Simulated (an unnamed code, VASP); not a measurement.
# TiNCl: VASP beside the unnamed code

One calculation is typed for both programs; each brings its own data sets. How far apart do they land? The two relaxations start from unlike cells of this crystal (the structure described is the unnamed code's start), so only their ends are compared.

Method: plane waves, with VASP 6.6.1 beside it; PBE, in the unnamed code.

### Step 1. The starting structure

It takes space group Pmmn (No. 59, orthorhombic). The conventional cell has a = 3.258 Å, b = 3.937 Å, c = 7.803 Å, α = 90.00°, β = 90.00°, γ = 90.00°. Nearest to Ti lie 4 N at 2.01 Å and 2 Cl at 2.42 Å. Nearest to N lie 4 Ti at 2.01 Å. Nearest to Cl lie 2 Ti at 2.42 Å. Farther neighbours and most contacts between anions are not listed.

As a file:

```xyz
6
Lattice="3.2580 0.0000 0.0000 0.0000 3.9370 0.0000 0.0000 0.0000 7.8030" Properties=species:S:1:pos:R:3 pbc="T T T"
Ti    0.0000    1.9685    0.7803
Ti    1.6290    0.0000    7.0227
N     1.6290    1.9685    7.4128
N     0.0000    0.0000    0.3901
Cl    1.6290    1.9685    2.5750
Cl    0.0000    0.0000    5.2280
```

### Step 2. VASP: relaxation of cell and atoms, PBE

The relaxed volume is the usual yardstick between codes: in a stiff, nearly cubic crystal its relative difference is about their pressure difference at one cell divided by the bulk modulus.

Lines of VASP's logs that name or quote its potential files are left out.

INCAR

```
SYSTEM = TiNCl
PREC = Accurate
ENCUT = 600
EDIFF = 1E-07
NELM = 120
ISMEAR = 0
SIGMA = 0.02
LREAL = .FALSE.
ALGO = Normal
GGA = PE
NBANDS = 30
LASPH = .TRUE.
LORBIT = 11
LWAVE = .FALSE.
LCHARG = .FALSE.
ISIF = 3
IBRION = 2
NSW = 80
EDIFFG = -0.005
GGA_COMPAT = .FALSE.
NELMIN = 4
EFERMI = MIDGAP
KPAR = 2
```

POSCAR

```
TiNCl
1.0
    3.2751368013      0.0000000000      0.0000000000
    0.0000000000      3.9604662981      0.0000000000
    0.0000000000      0.0000000000      8.6224722456
Ti N Cl
2 2 2
Direct
    0.0000000000      0.5000000000      0.0893162563
    0.5000000000      0.0000000000      0.9106837437
    0.5000000000      0.5000000000      0.9561408071
    0.0000000000      0.0000000000      0.0438591929
    0.5000000000      0.5000000000      0.3030456514
    0.0000000000      0.0000000000      0.6969543486
```

KPOINTS

```
Automatic mesh
0
Gamma
10 8 4
0 0 0
```

PAW data sets: Ti_sv, N and Cl (PBE family, release 64).

Started as:

```bash
> mpirun -np 2 vasp_std
```

Numbers of over 12 decimals in the logs are rounded to 6 here.

What it wrote:

```text
[banner, memory and clock lines left out]
running    2 mpi-ranks, on    1 nodes
 distrk:  each k-point on    1 cores,    2 groups
 distr:  one band on    1 cores,    1 groups

 POSCAR found type information on POSCAR TiN Cl
 POSCAR found :  3 types and       6 ions
 LDA part: xc-table for (Slater+PW92), standard interpolation
 POSCAR, INCAR and KPOINTS ok, starting setup
 FFT: planning ... GRIDC
 FFT: planning ... GRID_SOFT
 FFT: planning ... GRID
 WAVECAR not read
 entering main loop
       N       E                     dE             d eps       ncg     rms          rms(c)
DAV:   1     0.628083880986E+03    0.62808E+03   -0.25323E+04  5400   0.183E+03
DAV:   2     0.478020778405E+02   -0.58028E+03   -0.55746E+03  5784   0.516E+02
DAV:   3    -0.521041227421E+02   -0.99906E+02   -0.96996E+02  9140   0.180E+02
DAV:   4    -0.593548052894E+02   -0.72507E+01   -0.72367E+01  8004   0.477E+01
DAV:   5    -0.598259096733E+02   -0.47110E+00   -0.47103E+00  7536   0.103E+01    0.282E+01
DAV:   6    -0.469441455923E+02    0.12882E+02   -0.10911E+02  7050   0.792E+01    0.136E+01
DAV:   7    -0.457994573923E+02    0.11447E+01   -0.26120E+01  7036   0.387E+01    0.843E+00
DAV:   8    -0.454191592006E+02    0.38030E+00   -0.40640E+00  7056   0.168E+01    0.313E+00
DAV:   9    -0.454063940798E+02    0.12765E-01   -0.31258E-01  7626   0.390E+00    0.189E+00
DAV:  10    -0.453802863163E+02    0.26108E-01   -0.32719E-01  7156   0.454E+00    0.709E-01
DAV:  11    -0.453762881669E+02    0.39981E-02   -0.25167E-02  6938   0.123E+00    0.173E-01
DAV:  12    -0.453762321501E+02    0.56017E-04   -0.25960E-03  7768   0.376E-01    0.591E-02
DAV:  13    -0.453762965224E+02   -0.64372E-04   -0.37586E-04  7880   0.129E-01    0.275E-02
DAV:  14    -0.453762925957E+02    0.39267E-05   -0.79278E-05  7682   0.662E-02    0.807E-03
DAV:  15    -0.453762960606E+02   -0.34649E-05   -0.11056E-05  6642   0.240E-02    0.456E-03
DAV:  16    -0.453762961509E+02   -0.90267E-07   -0.27649E-06  6998   0.117E-02    0.215E-03
DAV:  17    -0.453762963773E+02   -0.22640E-06   -0.29712E-07  4736   0.447E-03    0.634E-04
DAV:  18    -0.453762964210E+02   -0.43717E-07   -0.87867E-08  2748   0.213E-03
   1 F= -.45376296E+02 E0= -.45376296E+02  d E =-.453763E+02
 curvature:   0.00 expect dE= 0.000E+00 dE for cont linesearch  0.000E+00
 trial: gam= 0.00000 g(F)=  0.379E-05 g(S)=  0.133E-04 ort = 0.000E+00 (trialstep = 0.100E+01)
 search vector abs. value=  0.171E-04
 bond charge predicted
       N       E                     dE             d eps       ncg     rms          rms(c)
DAV:   1    -0.453763148360E+02   -0.18459E-04   -0.18933E-03  5400   0.489E-01    0.291E-02
DAV:   2    -0.453763164351E+02   -0.15991E-05   -0.19429E-04  5400   0.112E-01    0.184E-02
DAV:   3    -0.453763102789E+02    0.61562E-05   -0.33719E-05  8296   0.408E-02    0.863E-03
DAV:   4    -0.453763094496E+02    0.82934E-06   -0.71596E-06  7300   0.204E-02    0.403E-03
DAV:   5    -0.453763093521E+02    0.97446E-07   -0.10698E-06  7194   0.911E-03    0.202E-03
DAV:   6    -0.453763093070E+02    0.45102E-07   -0.13249E-07  3148   0.325E-03
   2 F= -.45376309E+02 E0= -.45376309E+02  d E =-.128860E-04
 trial-energy change:   -0.000013  1 .order   -0.000013   -0.000017   -0.000009
 step:   2.1019(harm=  2.1019)  dis= 0.00044  next Energy=   -45.376314 (dE=-0.180E-04)
 reached required accuracy - stopping structural energy minimisation
```

Parts of OUTCAR (step 2):

```text
ion  position               nearest neighbor table
   1  0.000  0.500  0.089-   3 2.00   3 2.00   4 2.02   4 2.02   5 2.47   5 2.47
   2  0.500  0.000  0.911-   4 2.00   4 2.00   3 2.02   3 2.02   6 2.47   6 2.47
   3  0.500  0.500  0.956-   1 2.00   1 2.00   2 2.02   2 2.02
   4  0.000  0.000  0.044-   2 2.00   2 2.00   1 2.02   1 2.02
   5  0.500  0.500  0.303-   1 2.47   1 2.47
   6  0.000  0.000  0.697-   2 2.47   2 2.47

  LATTYP: Found a simple orthorhombic cell.
 ALAT       =     3.2751368013
 B/A-ratio  =     1.2092521743
 C/A-ratio  =     2.6327059811

 Subroutine GETGRP returns: Found  8 space group operations
 (whereof  4 operations were pure point group operations)

The static configuration has the point symmetry C_2v.
 The point group associated with its full space group is D_2h.

 Found     90 irreducible k-points:

   k-points           NKPTS =     90   k-points in BZ     NKDIM =     90   number of bands    NBANDS=     30

   dimension x,y,z NGX =    28 NGY =   32 NGZ =   70
   dimension x,y,z NGXF=    56 NGYF=   64 NGZF=  140

   ENCUT  =  600.0 eV  44.10 Ry    6.64 a.u.   6.54  7.91 17.22*2*pi/ulx,y,z

   NELECT =      48.0000    total number of electrons

 k-points in reciprocal lattice and weights: Automatic mesh
   0.00000000  0.00000000  0.00000000       0.003
   0.10000000  0.00000000  0.00000000       0.006
   0.20000000  0.00000000  0.00000000       0.006
   0.30000000  0.00000000  0.00000000       0.006
   0.40000000  0.00000000  0.00000000       0.006
   0.50000000  0.00000000  0.00000000       0.003
   0.00000000  0.12500000  0.00000000       0.006
   0.10000000  0.12500000  0.00000000       0.013
   0.20000000  0.12500000  0.00000000       0.013
[...]
0.40000000  0.50000000  0.50000000       0.006
   0.50000000  0.50000000  0.50000000       0.003

 average (electrostatic) potential at core
       1 -78.7648       2 -78.7648       3 -65.1752       4 -65.1752       5 -92.3071
       6 -92.3071

 E-fermi :   2.9919

 k-point     1 :       0.0000    0.0000    0.0000
  band No.  band energies     occupation
    ...
     20       0.4249      2.00000
     21       0.7931      2.00000
     22       0.9478      2.00000
     23       1.8181      2.00000
     24       2.6964      2.00000
     25       3.2873      0.00000
     26       4.4426      0.00000
     27       4.7682      0.00000
     28       4.9976      0.00000
     29       5.0442      0.00000
    ...

 k-point     2 :       0.1000    0.0000    0.0000
  band No.  band energies     occupation
    ...
     20       0.4480      2.00000
     21       0.5306      2.00000
     22       0.9338      2.00000
     23       1.4718      2.00000
     24       2.1889      2.00000
     25       3.7292      0.00000
     26       4.5804      0.00000
     27       4.7638      0.00000
     28       5.0017      0.00000
     29       5.1365      0.00000
    ...

 k-point     3 :       0.2000    0.0000    0.0000
  band No.  band energies     occupation
    ...
     20       0.4450      2.00000
     21       0.5681      2.00000
     22       1.0967      2.00000
     23       1.1144      2.00000
     24       1.5368      2.00000
     25       4.2486      0.00000
     26       4.7259      0.00000
     27       4.7459      0.00000
     28       5.0155      0.00000
     29       5.0935      0.00000
    ...

  Total       -0.0007729     -0.0029917      0.0239593      0.0000000      0.0000000      0.0000000
  in kB       -0.0110719     -0.0428557      0.3432139      0.0000000      0.0000000      0.0000000
  external PRESSURE =       0.0964287 kB  Pullay stress =       0.0000000 kB

  energy-cutoff  :      600.00
  volume of cell :      111.85
      direct lattice vectors                 reciprocal lattice vectors
     3.274509919  0.000000000  0.000000000     0.305389211  0.000000000  0.000000000
     0.000000000  3.960305805  0.000000000     0.000000000  0.252505753  0.000000000
     0.000000000  0.000000000  8.624731331     0.000000000  0.000000000  0.115945641

 POSITION                                       TOTAL-FORCE (eV/Angst)
 -----------------------------------------------------------------------------------
      0.00000      1.98015      0.77054         0.000000      0.000000      0.001389
      1.63725      0.00000      7.85419         0.000000      0.000000     -0.001389
      1.63725      1.98015      8.24667         0.000000      0.000000      0.003479
      0.00000      0.00000      0.37806         0.000000      0.000000     -0.003479
      1.63725      1.98015      2.61363         0.000000      0.000000     -0.003028
      0.00000      0.00000      6.01110         0.000000      0.000000      0.003028
 -----------------------------------------------------------------------------------
    total drift:                                0.000000      0.000000     -0.000000

  FREE ENERGIE OF THE ION-ELECTRON SYSTEM (eV)
  ---------------------------------------------------
  free  energy   TOTEN  =       -45.3763093070 eV

  energy  without entropy=      -45.3763093070  energy(sigma->0) =      -45.37630931

 reached required accuracy - stopping structural energy minimisation

 total charge
# of ion       s       p       d       tot
------------------------------------------
    1        2.205   6.241   1.835  10.280
    2        2.205   6.241   1.835  10.280
    3        1.272   2.472   0.000   3.743
    4        1.272   2.472   0.000   3.743
    5        1.604   3.525   0.000   5.129
    6        1.604   3.525   0.000   5.129
--------------------------------------------------
tot         10.162  24.474   3.669  38.305

[... 3 further parts left out ...]
```

CONTCAR:

```
TiNCl
   1.00000000000000
     3.2745099192833784    0.0000000000000000    0.0000000000000000
     0.0000000000000000    3.9603058052205369    0.0000000000000000
     0.0000000000000000    0.0000000000000000    8.6247313311389942
  Ti              N               Cl
     2     2     2
Direct
     0.0000000000000000    0.5000000000000000    0.0893403879359099
     0.5000000000000000    0.0000000000000000    0.9106596120640901
     0.5000000000000000    0.5000000000000000    0.9561652700420379
     0.0000000000000000    0.0000000000000000    0.0438347299579622
     0.5000000000000000    0.5000000000000000    0.3030386268698764
     0.0000000000000000    0.0000000000000000    0.6969613731301235
```

The run keeps the 8 symmetry operations of its start, so it cannot find a distortion of lower symmetry.

### Step 3. The unnamed code: relaxation of cell and atoms, PBE

The unnamed code runs on its default PAW (the set named soft_2) files.

Its own start cell and the same functional, mesh and smearing now go to the unnamed code, which takes its cutoff from its data sets.

input.yaml

```yaml
crystal:
  lattice:
    - [3.258, 0.0, 0.0]
    - [0.0, 3.937, 0.0]
    - [0.0, 0.0, 7.803]
  atoms:
    - { symbol: Ti, position: [0.0, 0.5, 0.1] }
    - { symbol: Ti, position: [0.5, 0.0, 0.9] }
    - { symbol: "N", position: [0.5, 0.5, 0.95] }
    - { symbol: "N", position: [0.0, 0.0, 0.05] }
    - { symbol: Cl, position: [0.5, 0.5, 0.33] }
    - { symbol: Cl, position: [0.0, 0.0, 0.67] }
kpoints:
  mp_grid: { grid: [10, 8, 4] }
hamiltonian:
  xc: pbe
scf:
  occupations: { method: gaussian, width: 0.02 }
output:
  forces: true
  stress: true
  eigenvalues: true
relax:
  adjacent_minimum: "off"
  f_tol: 0.005
  max_steps: 60
  cell: { stress_tol: 0.03 }
```

Started as:

```bash
> dft run input.yaml --threads 8 --pin off --max-ram 16384MiB --backend cpu --events-out ev --progress --plain --runs-dir out
```

What it wrote:

```text
Engine: dft, aarch64-unknown-linux-gnu
Pseudopotentials: kind: paw
Pseudopotential: Ti, paw, valence charge 12, recommended cutoff 420 eV (normal), Ti.paw
Pseudopotential: N, paw, valence charge 5, recommended cutoff 420 eV (normal), N.paw
Pseudopotential: Cl, paw, valence charge 7, recommended cutoff 420 eV (normal), Cl.paw
Functional definition: PBE
  parameter kappa = 0.804
  parameter beta = 0.066725
  exchange = pbe_x(kappa = kappa, mu = beta*pi^2/3)
  correlation = pbe_c(beta = beta)
Crystal: 6 atoms, lattice volume = 100.087 Å³
Basis set: ecut = 420 eV, 1977 PW (Γ), exchange–correlation on 48×54×108 points (8 copies of the dense FFT grid, shifted against one another)
Bands: 30, of which v1, the nominal top of the filled ones, is band 24 counted from 1 (23 counted from 0)
Symmetry: 8 space group operations
Space group: Pmmn (ITA 59), of the structure as read, at distance tolerance 4.6e-5 Å
k-points: 90 of 320
Non-local potential: Ti, projectors of the file, l = 0: 3, l = 1: 2, l = 2: 3, l = 3: 1
Non-local potential: N, projectors of the file, l = 0: 2, l = 1: 2, l = 2: 1
Non-local potential: Cl, projectors of the file, l = 0: 2, l = 1: 2, l = 2: 2
PAW form: soft (Blöchl's): semilocal exchange-correlation on the pseudo side does not see the compensation charge
PAW one-centre angular grid: Ti, 590 points (default); XC on 64 Gauss nodes
PAW one-centre angular grid: N, 110 points (default); XC on 64 Gauss nodes
PAW one-centre angular grid: Cl, 110 points (default); XC on 64 Gauss nodes
Initial density: superposition of atomic densities (neutral atoms: chi_scale 0, normalization atom), corrected by the library's trained network
Initial wavefunctions: pseudopotential atomic-orbital guess
Functional: x = pbe(κ = 0.804, μ = 0.219515), c = pbe(β = 0.066725)
SCF iter   1: F=—  HF=-7935.591129 eV  |F-HF|=—  |Δ(HF+E_count)|=         —  Δρ=3.43e-3  dr2=1.17e-2  ethr=1.77e-3  ⟨swp⟩=6.2  Hψ=11895  notcnv=0
preconditioner: auto → Resta (q_TF=auto, 2.414 Å⁻¹)  ε∞=7.7  [insulator: Δε(μ)=0.670 eV  Ē_g=8.089 eV  σ=0.020 eV  W_gap=1.00  n_scr=20 (ndim 8)  ℏωp=21.0 eV  f_vac=0.109  D(μ)=0.00/eV (n_scr^D=0)  ε∞_Penn≈7.7]
SCF iter   2: F=—  HF=-7935.591161 eV  |F-HF|=—  |Δ(HF+E_count)|=   3.21e-5  Δρ=2.06e-3  dr2=3.30e-3  ethr=2.44e-5  ⟨swp⟩=2.1  Hψ=4981  notcnv=0  defer=136
SCF iter   3: F=—  HF=-7935.591107 eV  |F-HF|=—  |Δ(HF+E_count)|=   5.34e-5  Δρ=1.01e-3  dr2=6.68e-4  ethr=6.87e-6  ⟨swp⟩=2.1  Hψ=4114  notcnv=0  defer=136
SCF iter   4: F=—  HF=-7935.591372 eV  |F-HF|=—  |Δ(HF+E_count)|=   2.64e-4  Δρ=3.63e-4  dr2=1.21e-4  ethr=1.39e-6  ⟨swp⟩=2.3  Hψ=3525  notcnv=0  defer=136
SCF iter   5: F=—  HF=-7935.591423 eV  |F-HF|=—  |Δ(HF+E_count)|=   5.09e-5  Δρ=7.04e-5  dr2=9.14e-6  ethr=2.51e-7  ⟨swp⟩=2.0  Hψ=3545  notcnv=0  defer=136
SCF iter   6: F=—  HF=-7935.591407 eV  |F-HF|=—  |Δ(HF+E_count)|=   1.58e-5  Δρ=1.37e-5  dr2=4.05e-7  ethr=1.90e-8  ⟨swp⟩=2.0  Hψ=3757  notcnv=0  defer=136
SCF iter   7: F=-7935.591407 eV  HF=-7935.591407 eV  |F-HF|=1.36e-8  |Δ(HF+E_count)|=   1.96e-7  Δρ=3.90e-6  dr2=2.25e-8  ethr=2.08e-10  ⟨swp⟩=9.1  Hψ=11677  notcnv=0
SCF 1 converged in 7 iterations: F = -7935.591407 eV  dr2 = 2.25e-8
  greatest PAW one-centre occupation: 0.999 electrons in one spin orbital (limit 2), on the Ti atom at site 1 (counted from 0), in its partial waves of l = 0
relax step   1: F+E_penalty+E_count = -7935.59140688 eV  Δ(F+E_penalty+E_count) = +0.000e0 eV  max|allowed force component| = 5.236e-1 eV/Å  Δτ_max = 0.0000 Å  P = +2.442 GPa  Ω = 100.087 Å³  (7 SCF iters, dr2 threshold 1.00e-7 eV, accepted)
[...]
relax step  18: F+E_penalty+E_count = -7935.66799489 eV  Δ(F+E_penalty+E_count) = +6.255e-4 eV  max|allowed force component| = 1.570e-3 eV/Å  Δτ_max = 0.0138 Å  P = +0.006 GPa  Ω = 115.215 Å³  energy of the carried Pulay correction = -7.220e-4 eV  (9 SCF iters, dr2 threshold 4.88e-9 eV, accepted)
[...]
relax step  19: F+E_penalty+E_count = -7935.66779408 eV  Δ(F+E_penalty+E_count) = +2.008e-4 eV  max|allowed force component| = 8.510e-4 eV/Å  Δτ_max = 0.0037 Å  P = +0.002 GPa  Ω = 115.407 Å³  energy of the carried Pulay correction = -9.288e-4 eV  (10 SCF iters, accepted)
[...]
relax step  20: F+E_penalty+E_count = -7935.66875553 eV  Δ(F+E_penalty+E_count) = -9.614e-4 eV  max|allowed force component| = 8.155e-4 eV/Å  Δτ_max = 0.0000 Å  P = +0.002 GPa  Ω = 115.407 Å³  stress off target by 1.85e-2 GPa  SCF on the basis re-selected at this cell (its energy is not comparable with the rows above)  (5 SCF iters)
basis re-selected at this cell: Δ(F+E_penalty+E_count) = -9.614e-4 eV, ΔP = +0.001 GPa vs the last step (what re-selecting the basis moved, of the pressure what is left beyond the Pulay correction that the steps carried, after the strain that the cell walked since its last selection, with what the two solves' SCF thresholds leave and, on support functions, any second-order correction that the steps lacked; it is no m [...]
SCF converged after 5 iterations
Free energy (F): -7935.668756 eV
Harris-Foulkes:  -7935.668756 eV  (|F-HF|=2.06e-10)
Internal energy: -7935.668756 eV  (E = F + TS)
E sigma→0 (E₀):  -7935.668756 eV
Fermi energy:    5.103088 eV
--- Per-component energies (eV) ---
  E_band       = -586.263655
  E_kinetic    = 1127.533298
  E_local      = -6635.603601  (includes V_loc(G=0)·N_el)
  E_nonlocal   = 156.874609
  E_hartree    = 2887.584662
  E_xc         = -531.169130
  E_vxc        = -643.035724  (∫ρ·V_xc dr)
  E_paw        = -3664.039627  (= ΣΔE_a)
  E_vpaw       = -367.202112  (= ΣTr[D̂ρ^β])
  E_aug_tail   = 0.000677  (compensation charges beyond the density's cutoff)
  E_ewald      = -1276.849644
  E_smearing   = -0.000000  (= −TS)
  E_closure    = -0.000000  (closes the sum)
  Σ components = -7935.668756   (vs F -7935.668756, Δ=0.00e0)
--- Forces (eV/Å), atoms counted from 1 ---
  atom   1  Ti     0.00000000     0.00000000     0.00052520
  atom   2  Ti    -0.00000000    -0.00000000    -0.00052520
  atom   3  N      0.00000000    -0.00000000    -0.00081552
  atom   4  N     -0.00000000     0.00000000     0.00081552
  atom   5  Cl    -0.00000000     0.00000000     0.00054882
  atom   6  Cl     0.00000000    -0.00000000    -0.00054882
  max |Σ_I F_I| component: 1.08e-19 eV/Å
--- Stress (GPa, compression-positive) ---
        0.000900      -0.000000       0.000000
       -0.000000      -0.012921       0.000000
        0.000000       0.000000       0.018495
  P = ⅓ Tr σ = 0.0022 GPa (0.022 kbar)
--- Band table (eV; the first three rows and the last of 90) ---
  k-point 0: bands = [... 20 lower, 2.8543, 3.0763, 3.9251, 4.8033, 5.4028, 6.5773, 6.8965, 7.1232, ... 2 higher]
  k-point 1: bands = [... 20 lower, 2.7476, 3.0863, 3.9168, 4.8034, 5.4029, 6.5777, 6.8872, 7.1232, ... 2 higher]
  k-point 2: bands = [... 20 lower, 2.6079, 3.0963, 3.9081, 4.8032, 5.4029, 6.5782, 6.8782, 7.1232, ... 2 higher]
  k-point 89: bands = [... 20 lower, 2.5308, 2.5308, 2.7836, 2.7836, 6.7521, 6.7521, 6.9476, 6.9476, ... 2 higher]
--- Relaxed structure (16 steps of the walk, 16 accepted, 4 SCFs on fresh bases) ---
  F+E_penalty+E_count = -7935.66875553 eV   max|allowed force component| = 8.155e-4 eV/Å   (the final SCF, on the basis selected at the relaxed cell)
  cell:  # Å, volume = 115.4068 Å³
    - [3.275188, 0, 0]
    - [0, 3.956980, 0]
    - [0, 0, 8.904950]
  atoms:
    - { symbol: Ti, position: [0, 0.5, 0.086447] }
    - { symbol: Ti, position: [0.5, 0.0, 0.913553] }
    - { symbol: N, position: [0.5, 0.5, 0.957891] }
    - { symbol: N, position: [0, 0, 0.042109] }
    - { symbol: Cl, position: [0.5, 0.5, 0.293605] }
    - { symbol: Cl, position: [0, 0.0, 0.706395] }
```

Run time: 41 s. Hardware: 8 threads of Arm Neoverse V2, shared host; peak memory 0.69 GiB.

The column dr2 measures how far the density is from self-consistency, as an energy; F and HF (Harris–Foulkes) agree once it is small.

### Step 4. Differences

Known differences besides the potentials themselves: the cutoff is 420 eV in the unnamed code and 600 eV in VASP; the unnamed code adds a Pulay correction to the stress that steers its cell, VASP none. Total energies have different zeros and are not compared.

The two programs side by side:

```csv
quantity,unnamed code,VASP,difference
volume (Å³),115.41,111.85,+3.18 %
"edge a after relaxation, in the typed setting (Å)",3.275,3.275,+0.02 %
"edge b after relaxation, in the typed setting (Å)",3.957,3.960,-0.08 %
"edge c after relaxation, in the typed setting (Å)",8.905,8.625,+3.25 %
```

### Step 5. What came out

| Property | Result |
| --- | --- |
| difference in edge c after relaxation, in the typed setting (relaxation of cell and atoms, PBE) | 3.2 % |

**Reading.** The difference in edge c after relaxation, in the typed setting is 3.2 % (relaxation of cell and atoms, PBE), beyond the 1.2 % picked in this series as the mark of a large difference, as far as the stopping tolerances let one tell. What causes the difference of the relaxation of cell and atoms, PBE pair stays open here. Such differences can come from data sets, numerical settings and the points named under the comparisons, not from the functional's error against experiment.

[Lines on the potential files, build, host, timing and source positions are cut from VASP's logs without a mark.]

[Logs are printed without paths, hosts, clocks, repeated set-up lines and the standing remarks that a program may print on its own settings, such as how far it seeks lower states.]

[Hosts, paths, dates, database ids (printed as entryN), source tags and the programs' standing remarks are cut or masked in the printed files.]

[VASP runs that did not converge can be left out without a line of their own.]
